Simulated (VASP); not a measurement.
# MgV2O4 (Fd-3m) in VASP: single point with r2SCAN

Aim: the single point of MgV2O4 with r2SCAN.

Program: VASP 6.6.1. These are calculated values, not measurements. Logs are shortened: lines on timing, memory, paths and dates and some standing lists are left out, and cuts for length are marked.

### 1 The cell of the first run

The structure is cubic, space group Fd-3m (No. 227). The conventional cell has a = 8.362 Å, b = 8.362 Å, c = 8.362 Å, α = 90.00°, β = 90.00°, γ = 90.00°. Within 2.7 Å of Mg (site symmetry -43m) lie 4 O at 2.01 Å. Within 2.6 Å of V (site symmetry -3m) lie 6 O at 1.98 Å. O (site symmetry 3m) has 3 V at 1.98 Å and 1 Mg at 2.01 Å and 3 O at 2.63 Å within 2.7 Å.

### 2 Single point, r2SCAN

Contents of POSCAR:

```
MgV2O4
1.0
    0.0000000000      4.1807975900      4.1807975900
    4.1807975900      0.0000000000      4.1807975900
    4.1807975900      4.1807975900      0.0000000000
Mg V O
2 4 8
Direct
    0.0000000000      0.0000000000      0.0000000000
    0.2500000000      0.2500000000      0.2500000000
    0.6250000000      0.6250000000      0.6250000000
    0.1250000000      0.6250000000      0.6250000000
    0.6250000000      0.6250000000      0.1250000000
    0.6250000000      0.1250000000      0.6250000000
    0.3890000000      0.3890000000      0.3890000000
    0.4170000000      0.8610000000      0.8610000000
    0.3890000000      0.3890000000      0.8330000000
    0.8610000000      0.4170000000      0.8610000000
    0.8330000000      0.3890000000      0.3890000000
    0.8610000000      0.8610000000      0.8610000000
    0.3890000000      0.8330000000      0.3890000000
    0.8610000000      0.8610000000      0.4170000000
```

Contents of INCAR.step1:

```
  ALGO = Normal
  EDIFF = 1E-4
  ENCUT = 520
  GGA = PE
  ISMEAR = -1
  LASPH = T
  LCHARG = F
  LREAL = F
  LWAVE = T
  NBANDS = 65
  NELM = 100
  PREC = Accurate
  SIGMA = 0.1
```

Contents of INCAR.step2:

```
  ALGO = Normal
  EDIFF = 1E-7
  ENCUT = 520
  ISIF = 2
  ISMEAR = -1
  ISTART = 1
  LASPH = T
  LCHARG = T
  LELF = T
  LMIXTAU = T
  LREAL = F
  LVHAR = T
  LWAVE = F
  METAGGA = R2SCAN
  NBANDS = 65
  NELM = 100
  PREC = Accurate
  SIGMA = 0.1
```

Contents of KPOINTS:

```
k-points
0
Gamma
  7 7 7
```

Potentials or basis: VASP PAW PBE potentials, release 64 (Mg, V_sv, O).

Run with:

```sh
cat potpaw_PBE.64/Mg/POTCAR potpaw_PBE.64/V_sv/POTCAR potpaw_PBE.64/O/POTCAR > POTCAR
cp INCAR.step1 INCAR
mpirun -np 1 vasp_std > vasp.out
cp INCAR.step2 INCAR
mpirun -np 1 vasp_std > vasp.out
```

OUTCAR:

```text
EDIFF = 1E-7
   ENCUT = 520
   ISIF = 2
   ISMEAR = -1
   ISTART = 1
   LASPH = T
   LREAL = F
   METAGGA = R2SCAN
   NELM = 100
   PREC = Accurate

 ion  position               nearest neighbor table
   1  0.000  0.000  0.000-   8 2.01  10 2.01  14 2.01  12 2.01   2 3.62   2 3.62   2 3.62   2 3.62

   2  0.250  0.250  0.250-   9 2.01  11 2.01  13 2.01   7 2.01   1 3.62   1 3.62   1 3.62   1 3.62

   3  0.625  0.625  0.625-   8 1.98   9 1.98  10 1.98  11 1.98  13 1.98  14 1.98
   4  0.125  0.625  0.625-   7 1.98  12 1.98  10 1.98   9 1.98  13 1.98  14 1.98
   5  0.625  0.625  0.125-   7 1.98  12 1.98  10 1.98  11 1.98   8 1.98  13 1.98
   6  0.625  0.125  0.625-   7 1.98  12 1.98   9 1.98  11 1.98   8 1.98  14 1.98
   7  0.389  0.389  0.389-   5 1.98   4 1.98   6 1.98   2 2.01
   8  0.417  0.861  0.861-   3 1.98   5 1.98   6 1.98   1 2.01
   9  0.389  0.389  0.833-   3 1.98   4 1.98   6 1.98   2 2.01
  10  0.861  0.417  0.861-   3 1.98   4 1.98   5 1.98   1 2.01
  11  0.833  0.389  0.389-   3 1.98   5 1.98   6 1.98   2 2.01
  12  0.861  0.861  0.861-   5 1.98   4 1.98   6 1.98   1 2.01
  13  0.389  0.833  0.389-   3 1.98   4 1.98   5 1.98   2 2.01
  14  0.861  0.861  0.417-   3 1.98   4 1.98   6 1.98   1 2.01

  LATTYP: Found a face centered cubic cell.
 ALAT       =     8.3615951800

  Lattice vectors:

 A1 = (   0.0000000000,   4.1807975900,   4.1807975900)
 A2 = (   4.1807975900,   0.0000000000,   4.1807975900)
 A3 = (   4.1807975900,   4.1807975900,   0.0000000000)

Analysis of symmetry for initial positions (statically):
=====================================================================
 Subroutine PRICEL returns:
 Original cell was already a primitive cell.

 Routine SETGRP: Setting up the symmetry group for a
 face centered cubic supercell.

 Subroutine GETGRP returns: Found 48 space group operations
 (whereof 24 operations were pure point group operations)
 out of a pool of 48 trial point group operations.

The static configuration has the point symmetry T_d .
 The point group associated with its full space group is O_h .

Analysis of symmetry for dynamics (positions and initial velocities):
=====================================================================
 Subroutine PRICEL returns:
 Original cell was already a primitive cell.

 Routine SETGRP: Setting up the symmetry group for a
 face centered cubic supercell.

 Subroutine GETGRP returns: Found 48 space group operations
 (whereof 24 operations were pure point group operations)
 out of a pool of 48 trial point group operations.

The dynamic configuration has the point symmetry T_d .
 The point group associated with its full space group is O_h .

 Subroutine INISYM returns: Found 48 space group operations
 (whereof 24 operations are pure point group operations),
 and found     1 'primitive' translations

----------------------------------------------------------------------------------------

                                     Primitive cell

  volume of cell :     146.1529

  direct lattice vectors                    reciprocal lattice vectors
     0.000000000  4.180797590  4.180797590    -0.119594405  0.119594405  0.119594405
     4.180797590  0.000000000  4.180797590     0.119594405 -0.119594405  0.119594405
     4.180797590  4.180797590  0.000000000     0.119594405  0.119594405 -0.119594405

  length of vectors
     5.912540653  5.912540653  5.912540653     0.207143586  0.207143586  0.207143586

  position of ions in fractional coordinates (direct lattice)
     0.000000000  0.000000000  0.000000000
     0.250000000  0.250000000  0.250000000
     0.625000000  0.625000000  0.625000000
     0.125000000  0.625000000  0.625000000
     0.625000000  0.625000000  0.125000000
     0.625000000  0.125000000  0.625000000
     0.389000000  0.389000000  0.389000000
     0.417000000  0.861000000  0.861000000
     0.389000000  0.389000000  0.833000000
     0.861000000  0.417000000  0.861000000
     0.833000000  0.389000000  0.389000000
     0.861000000  0.861000000  0.861000000
     0.389000000  0.833000000  0.389000000
     0.861000000  0.861000000  0.417000000

  ion indices of the primitive-cell ions
   primitive index   ion index
                 1           1
                 2           2
                 3           3
                 4           4
                 5           5
                 6           6
                 7           7
                 8           8
                 9           9
                10          10
                11          11
                12          12
                13          13
                14          14

----------------------------------------------------------------------------------------

 KPOINTS: k-points

Automatic generation of k-mesh.
 Grid dimensions read from file:
 generate k-points for:    7    7    7

 Generating k-lattice:

  Cartesian coordinates                     Fractional coordinates (reciprocal lattice)
    -0.017084915  0.017084915  0.017084915     0.142857143  0.000000000  0.000000000
     0.017084915 -0.017084915  0.017084915     0.000000000  0.142857143  0.000000000
     0.017084915  0.017084915 -0.017084915     0.000000000  0.000000000  0.142857143

  Length of vectors
     0.029591941  0.029591941  0.029591941

  Shift w.r.t. Gamma in fractional coordinates (k-lattice)
     0.000000000  0.000000000  0.000000000

 Subroutine IBZKPT returns following result:
 ===========================================

 Found     20 irreducible k-points:

 Following reciprocal coordinates:
            Coordinates               Weight
  0.000000  0.000000  0.000000      1.000000
  0.142857  0.000000  0.000000      8.000000
  0.285714  0.000000  0.000000      8.000000
  0.428571  0.000000  0.000000      8.000000
  0.142857  0.142857  0.000000      6.000000
  0.285714  0.142857  0.000000     24.000000
[... 12 lines left out ...]
 -0.428571  0.428571  0.142857     24.000000
 -0.285714  0.428571  0.142857     24.000000
   k-points           NKPTS =     20   k-points in BZ     NKDIM =     20   number of bands    NBANDS=     65
   number of dos      NEDOS =    301   number of ions     NIONS =     14
   total plane-waves  NPLWV = 110592
   dimension x,y,z NGX =    48 NGY =   48 NGZ =   48
   dimension x,y,z NGXF=    96 NGYF=   96 NGZF=   96
   ions per type =               2   4   8
   NGX,Y,Z   is equivalent  to a cutoff of  13.50, 13.50, 13.50 a.u.
   NGXF,Y,Z  is equivalent  to a cutoff of  26.99, 26.99, 26.99 a.u.
 SYSTEM =  unknown system
   PREC   = accura    normal or accurate (medium, high low for compatibility)
   ISTART =      1    job   : 0-new  1-cont  2-samecut
   ICHARG =      0    charge: 1-file 2-atom 10-const
   ISPIN  =      1    spin polarized calculation?
   LNONCOLLINEAR =      F non collinear calculations
   LSORBIT =      F    spin-orbit coupling
   LASPH  =      T    aspherical Exc in radial PAW
   ENCUT  =  520.0 eV  38.22 Ry    6.18 a.u.  10.99 10.99 10.99*2*pi/ulx,y,z
   NELM   =    100;   NELMIN=  2; NELMDL=  0     # of ELM steps
   EDIFF  = 0.1E-06   stopping-criterion for ELM
   LREAL  =      F    real-space projection
   EDIFFG = 0.1E-05   stopping-criterion for IOM
   NSW    =      0    number of steps for IOM
   IBRION =     -1    ionic relax: 0-MD 1-quasi-New 2-CG
   NFREE  =      0    steps in history (QN), initial steepest desc. (CG)
   ISIF   =      2    stress and relaxation
   ISYM   =      2    0-nonsym 1-usesym 2-fastsym
   POTIM  = 0.5000    time-step for ionic-motion
   TEBEG  =    0.0;   TEEND  =   0.0 temperature during run
   PSTRESS=    0.0 pullay stress
   NELECT =     104.0000    total number of electrons
   NUPDOWN=      -1.0000    fix difference up-down
   EMIN   =  10.00;   EMAX   =-10.00  energy-range for DOS
   EFERMI =   0.00;   METHOD = LEGACY
   ISMEAR =    -1;   SIGMA  =   0.10  broadening in eV -4-tet -1-fermi 0-gaus
   EFERMI_NEDOS =   21; number of points for ismear=-14 and -15
   IALGO  =     38    algorithm
   IMIX   =      4    mixing-type and parameters
     AMIX     =   0.40;   BMIX     =  1.00
     AMIX_MAG =   1.60;   BMIX_MAG =  1.00
  volume/ion in A,a.u.               =      10.44        70.45
  Fermi-wavevector in a.u.,A,eV,Ry     =   1.461561  2.761949 29.064210  2.136159
  Thomas-Fermi vector in A             =   2.577878
   LORBIT       =      0    0 simple, 1 ext, 2 COOP (PROOUT), +10 PAW based schemes
   METAGGA = R2SCAN    functional components
   LHFCALC =     F    Hartree Fock is set to
   AEXX    =    0.0000 exact exchange contribution
   IVDW    =     0    specifies the selected vdW correction
   LEPSILON=     F    determine dielectric tensor
   LRPA    =     F    only Hartree local field effects (RPA)
 non-spin polarized calculation
  energy-cutoff  :      520.00
  volume of cell :      146.15
 maximum number of plane-waves:      3956
 NGX is ok and might be reduce to    48
   NGX = 21   NGY = 21   NGZ = 21

 number of electron     103.9999973 magnetization

 Free energy of the ion-electron system (eV)
  ---------------------------------------------------
  ext. energy  EPLUGINS =         0.00000000
  ---------------------------------------------------
  free energy    TOTEN  =      -147.74352346 eV

  energy without entropy =     -147.19152842  energy(sigma->0) =     -147.46752594

 E-fermi :   7.6567     XC(G=0): -11.9581

 val. band max:        7.6507814789   @ k =  -0.2857   0.1429   0.0000
 cond. band min:       7.6589354588   @ k =   0.4286   0.0000   0.0000
 fundamental gap:      0.0081539799
 Fermi energy:         7.6566593943

 k-point     1 :       0.0000    0.0000    0.0000
  band No.  band energies     occupation
      1     -60.5252      2.00000
      2     -60.4811      2.00000
      3     -60.4811      2.00000
      4     -60.4811      2.00000
      5     -33.6757      2.00000
      6     -33.4071      2.00000
[... 56 lines left out ...]
     63      10.7675      0.00000
     64      10.7691      0.00000

 k-point     2 :       0.1429    0.0000    0.0000
  band No.  band energies     occupation
      1     -60.5236      2.00000
      2     -60.4828      2.00000
      3     -60.4812      2.00000
      4     -60.4812      2.00000
      5     -33.6623      2.00000
      6     -33.4060      2.00000
[... 56 lines left out ...]
     63      10.7106      0.00000
     64      10.7288      0.00000

 k-point     3 :       0.2857    0.0000    0.0000
  band No.  band energies     occupation
      1     -60.5194      2.00000
      2     -60.4870      2.00000
      3     -60.4812      2.00000
      4     -60.4812      2.00000
      5     -33.6291      2.00000
      6     -33.4022      2.00000
[... 1128 lines left out ...]
     63      10.0608      0.00000
     64      10.0732      0.00000

 k-point    20 :      -0.2857    0.4286    0.1429
  band No.  band energies     occupation
      1     -60.5063      2.00000
      2     -60.5002      2.00000
      3     -60.4812      2.00000
      4     -60.4812      2.00000
      5     -33.5255      2.00000
      6     -33.4754      2.00000
[... 56 lines left out ...]
     63      10.0700      0.00000
     64      10.0941      0.00000
 [bands above 64 left out]

------------------------ aborting loop because EDIFF is reached ----------------------------------------

  FORCE on cell =-STRESS in cart. coord.  units (eV):
  Direction    XX          YY          ZZ          XY          YZ          ZX
  --------------------------------------------------------------------------------------
  -------------------------------------------------------------------------------------
  Total        1.6910666      1.6910666      1.6910666      0.0000000      0.0000000      0.0000000
  in kB       18.5380421     18.5380421     18.5380421      0.0000000      0.0000000      0.0000000
  external PRESSURE =      18.5380421 kB  Pullay stress =       0.0000000 kB

 VOLUME and BASIS-vectors are now :
 -----------------------------------------------------------------------------
  energy-cutoff  :      520.00
  volume of cell :      146.15
      direct lattice vectors                 reciprocal lattice vectors
     0.000000000  4.180797590  4.180797590    -0.119594405  0.119594405  0.119594405
     4.180797590  0.000000000  4.180797590     0.119594405 -0.119594405  0.119594405
     4.180797590  4.180797590  0.000000000     0.119594405  0.119594405 -0.119594405

 POSITION                                       TOTAL-FORCE (eV/Angst)
 -----------------------------------------------------------------------------------
      0.00000      0.00000      0.00000         0.000000      0.000000      0.000000
      2.09040      2.09040      2.09040         0.000000      0.000000      0.000000
      5.22600      5.22600      5.22600         0.000000      0.000000      0.000000
      5.22600      3.13560      3.13560         0.000000      0.000000      0.000000
      3.13560      3.13560      5.22600         0.000000      0.000000      0.000000
      3.13560      5.22600      3.13560         0.000000      0.000000      0.000000
      3.25266      3.25266      3.25266        -1.212757     -1.212757     -1.212757
      7.19933      5.34306      5.34306         1.212757     -1.212757     -1.212757
      5.10893      5.10893      3.25266         1.212757      1.212757     -1.212757
      5.34306      7.19933      5.34306        -1.212757      1.212757     -1.212757
      3.25266      5.10893      5.10893        -1.212757      1.212757      1.212757
      7.19933      7.19933      7.19933         1.212757      1.212757      1.212757
      5.10893      3.25266      5.10893         1.212757     -1.212757      1.212757
      5.34306      5.34306      7.19933        -1.212757     -1.212757      1.212757
 -----------------------------------------------------------------------------------
    total drift:                                0.000000      0.000000      0.000000

  FREE ENERGIE OF THE ION-ELECTRON SYSTEM (eV)
  ---------------------------------------------------
  free  energy   TOTEN  =      -147.7435234639 eV

  energy  without entropy=     -147.1915284241  energy(sigma->0) =     -147.46752594
```

It took 7.8 min on 1 thread of Intel Xeon 6975P-C (Granite Rapids), shared host; peak memory 0.45 GiB.

What came out:

```yaml
Free_energy: -147.7435 eV
Pressure: 1.9 GPa
Largest_force: 2.101 eV/Å
Band_gap_on_the_k_mesh: zero (bands 52 and 53 overlap by 0.31 eV)
```

Forces on the atoms (eV/Å):
```
Mg   0.000  0.000  0.000
Mg   0.000  0.000  0.000
V    0.000  0.000  0.000
V    0.000  0.000  0.000
V    0.000  0.000  0.000
V    0.000  0.000  0.000
O   -1.213 -1.213 -1.213
O    1.213 -1.213 -1.213
O    1.213  1.213 -1.213
O   -1.213  1.213 -1.213
O   -1.213  1.213  1.213
O    1.213  1.213  1.213
O    1.213 -1.213  1.213
O   -1.213 -1.213  1.213
```

Levels at points of the mesh, in eV from the Fermi level:
```tsv
k point	band 49	band 50	band 51	band 52	band 53	band 54	band 55	band 56
(0.00, 0.00, 0.00)	-1.36	-1.36	-0.30	-0.15	-0.15	-0.15	0.72	0.72
```

Caveat: the PAW data sets were made with another functional, which shifts forces and pressure a little; the run has no spin polarisation; semilocal functionals often make such compounds metallic where correlation or magnetic order opens a gap, which also shifts bond lengths. With open d or f shells a metallic result of r2SCAN can be an artefact of self-interaction; +U or a hybrid may open a gap.
